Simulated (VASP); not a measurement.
# Cs2KLaF6 (Fm-3m) in VASP: single point with r2SCAN

Aim: the single point of Cs2KLaF6 with r2SCAN.

Everything below comes from runs of VASP 6.6.1. Logs are shortened: lines on timing, memory, paths and dates and some standing lists are left out, and cuts for length are marked.

## (1) The cell of the first run

The structure is cubic, space group Fm-3m (No. 225). Conventional cell: a = 9.868 Å, b = 9.868 Å, c = 9.868 Å, α = 90.00°, β = 90.00°, γ = 90.00°. Within 3.4 Å of K (site symmetry m-3m) lie 6 F at 2.60 Å. Cs (site symmetry -43m) has 12 F at 3.49 Å and 4 K at 4.27 Å and 4 La at 4.27 Å within 4.6 Å. Within 3.1 Å of La (site symmetry m-3m) lie 6 F at 2.33 Å. F (site symmetry 4mm) has 1 La at 2.33 Å and 1 K at 2.60 Å within 3.1 Å.

## (2) Single point, r2SCAN

Input file POSCAR:

```
Cs2KLaF6
1.0
    0.0000000000      4.9337740000      4.9337740000
    4.9337740000      0.0000000000      4.9337740000
    4.9337740000      4.9337740000      0.0000000000
K Cs La F
1 2 1 6
Direct
    0.5000000000      0.5000000000      0.5000000000
    0.2500000000      0.2500000000      0.2500000000
    0.7500000000      0.7500000000      0.7500000000
    0.0000000000      0.0000000000      0.0000000000
    0.7638100000      0.2361900000      0.2361900000
    0.2361900000      0.7638100000      0.7638100000
    0.2361900000      0.7638100000      0.2361900000
    0.7638100000      0.2361900000      0.7638100000
    0.2361900000      0.2361900000      0.7638100000
    0.7638100000      0.7638100000      0.2361900000
```

Input file INCAR.step1:

```
PREC     = Accurate       # precision mode
ENCUT    = 520            # plane-wave cutoff, eV
ISMEAR   = 0              # smearing method
SIGMA    = 0.01           # smearing width, eV
LREAL    = F              # projectors in reciprocal space
LASPH    = T              # aspherical terms in the spheres
NELM     = 60             # most SCF steps
NBANDS   = 51             # bands
GGA      = PE             # functional
ALGO     = Normal         # electronic algorithm
EDIFF    = 1E-4           # SCF threshold, eV
LWAVE    = T              # write WAVECAR
LCHARG   = F              # write CHGCAR
```

Input file INCAR.step2:

```
PREC     = Accurate       # precision mode
ENCUT    = 520            # plane-wave cutoff, eV
EDIFF    = 1E-6           # SCF threshold, eV
ISMEAR   = 0              # smearing method
SIGMA    = 0.01           # smearing width, eV
LREAL    = F              # projectors in reciprocal space
LASPH    = T              # aspherical terms in the spheres
NELM     = 60             # most SCF steps
ALGO     = Normal         # electronic algorithm
ISIF     = 2              # what is computed and relaxed
LWAVE    = F              # write WAVECAR
LCHARG   = F              # write CHGCAR
METAGGA  = R2SCAN         # meta-GGA
LMIXTAU  = T            
NBANDS   = 51             # bands
ISTART   = 1
```

Input file KPOINTS:

```
Automatic mesh
0
Gamma
  3 3 3
```

Potentials or basis: VASP PAW PBE potentials, release 64 (K_sv, Cs_sv, La, F).

Run with:

```bash
> cat potpaw_PBE.64/K_sv/POTCAR potpaw_PBE.64/Cs_sv/POTCAR potpaw_PBE.64/La/POTCAR potpaw_PBE.64/F/POTCAR > POTCAR
> cp INCAR.step1 INCAR
> mpirun -np 1 vasp_std > vasp.out
> cp INCAR.step2 INCAR
> mpirun -np 1 vasp_std > vasp.out
```

OUTCAR:

```text
PREC = Accurate
   ENCUT = 520
   EDIFF = 1E-6
   ISMEAR = 0
   LREAL = F
   LASPH = T
   NELM = 60
   ISIF = 2
   METAGGA = R2SCAN
   ISTART = 1

 ion  position               nearest neighbor table
   1  0.500  0.500  0.500-   5 2.60   6 2.60   7 2.60   8 2.60   9 2.60  10 2.60
   2  0.250  0.250  0.250-
   3  0.750  0.750  0.750-
   4  0.000  0.000  0.000-   5 2.33   6 2.33   7 2.33   8 2.33   9 2.33  10 2.33
   5  0.764  0.236  0.236-   4 2.33   1 2.60
   6  0.236  0.764  0.764-   4 2.33   1 2.60
   7  0.236  0.764  0.236-   4 2.33   1 2.60
   8  0.764  0.236  0.764-   4 2.33   1 2.60
   9  0.236  0.236  0.764-   4 2.33   1 2.60
  10  0.764  0.764  0.236-   4 2.33   1 2.60

  LATTYP: Found a face centered cubic cell.
 ALAT       =     9.8675480000

  Lattice vectors:

 A1 = (   0.0000000000,   4.9337740000,   4.9337740000)
 A2 = (   4.9337740000,   0.0000000000,   4.9337740000)
 A3 = (   4.9337740000,   4.9337740000,   0.0000000000)

Analysis of symmetry for initial positions (statically):
=====================================================================
 Subroutine PRICEL returns:
 Original cell was already a primitive cell.

 Routine SETGRP: Setting up the symmetry group for a
 face centered cubic supercell.

 Subroutine GETGRP returns: Found 48 space group operations
 (whereof 48 operations were pure point group operations)
 out of a pool of 48 trial point group operations.

The static configuration has the point symmetry O_h .

Analysis of symmetry for dynamics (positions and initial velocities):
=====================================================================
 Subroutine PRICEL returns:
 Original cell was already a primitive cell.

 Routine SETGRP: Setting up the symmetry group for a
 face centered cubic supercell.

 Subroutine GETGRP returns: Found 48 space group operations
 (whereof 48 operations were pure point group operations)
 out of a pool of 48 trial point group operations.

The dynamic configuration has the point symmetry O_h .

 Subroutine INISYM returns: Found 48 space group operations
 (whereof 48 operations are pure point group operations),
 and found     1 'primitive' translations

----------------------------------------------------------------------------------------

                                     Primitive cell

  volume of cell :     240.1971

  direct lattice vectors                    reciprocal lattice vectors
     0.000000000  4.933774000  4.933774000    -0.101342299  0.101342299  0.101342299
     4.933774000  0.000000000  4.933774000     0.101342299 -0.101342299  0.101342299
     4.933774000  4.933774000  0.000000000     0.101342299  0.101342299 -0.101342299

  length of vectors
     6.977410104  6.977410104  6.977410104     0.175530011  0.175530011  0.175530011

  position of ions in fractional coordinates (direct lattice)
     0.500000000  0.500000000  0.500000000
     0.250000000  0.250000000  0.250000000
     0.750000000  0.750000000  0.750000000
     0.000000000  0.000000000  0.000000000
     0.763810000  0.236190000  0.236190000
     0.236190000  0.763810000  0.763810000
     0.236190000  0.763810000  0.236190000
     0.763810000  0.236190000  0.763810000
     0.236190000  0.236190000  0.763810000
     0.763810000  0.763810000  0.236190000

  ion indices of the primitive-cell ions
   primitive index   ion index
                 1           1
                 2           2
                 3           3
                 4           4
                 5           5
                 6           6
                 7           7
                 8           8
                 9           9
                10          10

----------------------------------------------------------------------------------------

 KPOINTS: Automatic mesh

Automatic generation of k-mesh.
 Grid dimensions read from file:
 generate k-points for:    3    3    3

 Generating k-lattice:

  Cartesian coordinates                     Fractional coordinates (reciprocal lattice)
    -0.033780766  0.033780766  0.033780766     0.333333333  0.000000000  0.000000000
     0.033780766 -0.033780766  0.033780766     0.000000000  0.333333333  0.000000000
     0.033780766  0.033780766 -0.033780766     0.000000000  0.000000000  0.333333333

  Length of vectors
     0.058510004  0.058510004  0.058510004

  Shift w.r.t. Gamma in fractional coordinates (k-lattice)
     0.000000000  0.000000000  0.000000000

 Subroutine IBZKPT returns following result:
 ===========================================

 Found      4 irreducible k-points:

 Following reciprocal coordinates:
            Coordinates               Weight
  0.000000  0.000000  0.000000      1.000000
  0.333333  0.000000  0.000000      8.000000
  0.333333  0.333333  0.000000      6.000000
 -0.333333  0.333333  0.000000     12.000000
   k-points           NKPTS =      4   k-points in BZ     NKDIM =      4   number of bands    NBANDS=     51
   number of dos      NEDOS =    301   number of ions     NIONS =     10
   total plane-waves  NPLWV = 157464
   dimension x,y,z NGX =    54 NGY =   54 NGZ =   54
   dimension x,y,z NGXF=   108 NGYF=  108 NGZF=  108
   ions per type =               1   2   1   6
   NGX,Y,Z   is equivalent  to a cutoff of  12.87, 12.87, 12.87 a.u.
   NGXF,Y,Z  is equivalent  to a cutoff of  25.73, 25.73, 25.73 a.u.
 SYSTEM =  unknown system
   PREC   = accura    normal or accurate (medium, high low for compatibility)
   ISTART =      1    job   : 0-new  1-cont  2-samecut
   ICHARG =      0    charge: 1-file 2-atom 10-const
   ISPIN  =      1    spin polarized calculation?
   LNONCOLLINEAR =      F non collinear calculations
   LSORBIT =      F    spin-orbit coupling
   LASPH  =      T    aspherical Exc in radial PAW
   ENCUT  =  520.0 eV  38.22 Ry    6.18 a.u.  12.97 12.97 12.97*2*pi/ulx,y,z
   NELM   =     60;   NELMIN=  2; NELMDL=  0     # of ELM steps
   EDIFF  = 0.1E-05   stopping-criterion for ELM
   LREAL  =      F    real-space projection
   EDIFFG = 0.1E-04   stopping-criterion for IOM
   NSW    =      0    number of steps for IOM
   IBRION =     -1    ionic relax: 0-MD 1-quasi-New 2-CG
   NFREE  =      0    steps in history (QN), initial steepest desc. (CG)
   ISIF   =      2    stress and relaxation
   ISYM   =      2    0-nonsym 1-usesym 2-fastsym
   POTIM  = 0.5000    time-step for ionic-motion
   TEBEG  =    0.0;   TEEND  =   0.0 temperature during run
   PSTRESS=    0.0 pullay stress
   NELECT =      80.0000    total number of electrons
   NUPDOWN=      -1.0000    fix difference up-down
   EMIN   =  10.00;   EMAX   =-10.00  energy-range for DOS
   EFERMI =   0.00;   METHOD = LEGACY
   ISMEAR =     0;   SIGMA  =   0.01  broadening in eV -4-tet -1-fermi 0-gaus
   EFERMI_NEDOS =   21; number of points for ismear=-14 and -15
   IALGO  =     38    algorithm
   IMIX   =      4    mixing-type and parameters
     AMIX     =   0.40;   BMIX     =  1.00
     AMIX_MAG =   1.60;   BMIX_MAG =  1.00
  volume/ion in A,a.u.               =      24.02       162.09
  Fermi-wavevector in a.u.,A,eV,Ry     =   1.134790  2.144443 17.520886  1.287749
  Thomas-Fermi vector in A             =   2.271494
   LORBIT       =      0    0 simple, 1 ext, 2 COOP (PROOUT), +10 PAW based schemes
   METAGGA = R2SCAN    functional components
   LHFCALC =     F    Hartree Fock is set to
   AEXX    =    0.0000 exact exchange contribution
   IVDW    =     0    specifies the selected vdW correction
   LEPSILON=     F    determine dielectric tensor
   LRPA    =     F    only Hartree local field effects (RPA)
 non-spin polarized calculation
 Gauss-broadening in eV      SIGMA  =   0.01
  energy-cutoff  :      520.00
  volume of cell :      240.20
 maximum number of plane-waves:      6477
 NGX is ok and might be reduce to    54
   NGX = 25   NGY = 25   NGZ = 25

 number of electron      80.0000017 magnetization

 Free energy of the ion-electron system (eV)
  ---------------------------------------------------
  ext. energy  EPLUGINS =         0.00000000
  ---------------------------------------------------
  free energy    TOTEN  =      -139.66717094 eV

  energy without entropy =     -139.66717094  energy(sigma->0) =     -139.66717094

 E-fermi :  -2.3870     XC(G=0):  -8.4661

 val. band max:       -2.4451908425   @ k =  -0.3333   0.3333   0.0000
 cond. band min:       4.3491240726   @ k =   0.0000   0.0000   0.0000
 fundamental gap:      6.7943149151
 Fermi energy:        -2.3869897964

 k-point     1 :       0.0000    0.0000    0.0000
  band No.  band energies     occupation
      1     -31.2129      2.00000
      2     -28.6958      2.00000
      3     -22.8876      2.00000
      4     -22.8876      2.00000
      5     -22.8876      2.00000
      6     -22.7033      2.00000
[... 43 lines left out ...]
     50       5.7237      0.00000
     51       6.1153      0.00000

 k-point     2 :       0.3333    0.0000    0.0000
  band No.  band energies     occupation
      1     -31.2127      2.00000
      2     -28.6962      2.00000
      3     -22.8841      2.00000
      4     -22.8778      2.00000
      5     -22.8778      2.00000
      6     -22.7146      2.00000
[... 43 lines left out ...]
     50       6.1488      0.00000
     51       6.2382      0.00000

 k-point     3 :       0.3333    0.3333    0.0000
  band No.  band energies     occupation
      1     -31.2127      2.00000
      2     -28.6961      2.00000
      3     -22.8886      2.00000
      4     -22.8886      2.00000
      5     -22.8840      2.00000
      6     -22.7129      2.00000
[... 43 lines left out ...]
     50       6.2128      0.00000
     51       6.2242      0.00000

 k-point     4 :      -0.3333    0.3333    0.0000
  band No.  band energies     occupation
      1     -31.2126      2.00000
      2     -28.6962      2.00000
      3     -22.8925      2.00000
      4     -22.8826      2.00000
      5     -22.8782      2.00000
      6     -22.7142      2.00000
[... 43 lines left out ...]
     50       6.2372      0.00000
     51       6.4270      0.00000

------------------------ aborting loop because EDIFF is reached ----------------------------------------

  FORCE on cell =-STRESS in cart. coord.  units (eV):
  Direction    XX          YY          ZZ          XY          YZ          ZX
  --------------------------------------------------------------------------------------
  -------------------------------------------------------------------------------------
  Total       -2.4364936     -2.4364936     -2.4364936      0.0000000      0.0000000     -0.0000000
  in kB      -16.2520481    -16.2520481    -16.2520481      0.0000000      0.0000000     -0.0000000
  external PRESSURE =     -16.2520481 kB  Pullay stress =       0.0000000 kB

 VOLUME and BASIS-vectors are now :
 -----------------------------------------------------------------------------
  energy-cutoff  :      520.00
  volume of cell :      240.20
      direct lattice vectors                 reciprocal lattice vectors
     0.000000000  4.933774000  4.933774000    -0.101342299  0.101342299  0.101342299
     4.933774000  0.000000000  4.933774000     0.101342299 -0.101342299  0.101342299
     4.933774000  4.933774000  0.000000000     0.101342299  0.101342299 -0.101342299

 POSITION                                       TOTAL-FORCE (eV/Angst)
 -----------------------------------------------------------------------------------
      4.93377      4.93377      4.93377        -0.000000     -0.000000     -0.000000
      2.46689      2.46689      2.46689        -0.000000     -0.000000     -0.000000
      7.40066      7.40066      7.40066         0.000000      0.000000      0.000000
      0.00000      0.00000      0.00000        -0.000000      0.000000     -0.000000
      2.33062      4.93377      4.93377        -0.089183      0.000000      0.000000
      7.53693      4.93377      4.93377         0.089183      0.000000      0.000000
      4.93377      2.33062      4.93377         0.000000     -0.089183      0.000000
      4.93377      7.53693      4.93377         0.000000      0.089183      0.000000
      4.93377      4.93377      2.33062         0.000000      0.000000     -0.089183
      4.93377      4.93377      7.53693         0.000000      0.000000      0.089183
 -----------------------------------------------------------------------------------
    total drift:                               -0.000000     -0.000000      0.000000

  FREE ENERGIE OF THE ION-ELECTRON SYSTEM (eV)
  ---------------------------------------------------
  free  energy   TOTEN  =      -139.6671709430 eV

  energy  without entropy=     -139.6671709430  energy(sigma->0) =     -139.66717094
```

Wall time 24 min (1 thread of AMD EPYC 7R43 (Zen 3), shared host); peak memory 0.4 GiB.

Results:

| Item | Value |
| --- | --- |
| Free energy | -139.6672 eV |
| Pressure | -1.6 GPa |
| Largest force | 0.089 eV/Å |
| Band gap on the k mesh | 6.79 eV (least direct gap 6.84 eV) |

Forces on the atoms (eV/Å):
```
K    0.000  0.000  0.000
Cs   0.000  0.000  0.000
Cs   0.000  0.000  0.000
La   0.000  0.000  0.000
F   -0.089  0.000  0.000
F    0.089  0.000  0.000
F    0.000 -0.089  0.000
F    0.000  0.089  0.000
F    0.000  0.000 -0.089
F    0.000  0.000  0.089
```

Caveat: the PAW data sets were made with another functional, which shifts forces and pressure a little; spin-orbit coupling is left out, which moves the levels of the heavy elements; an odd mesh through Γ misses points on the zone boundary, where band edges can lie.
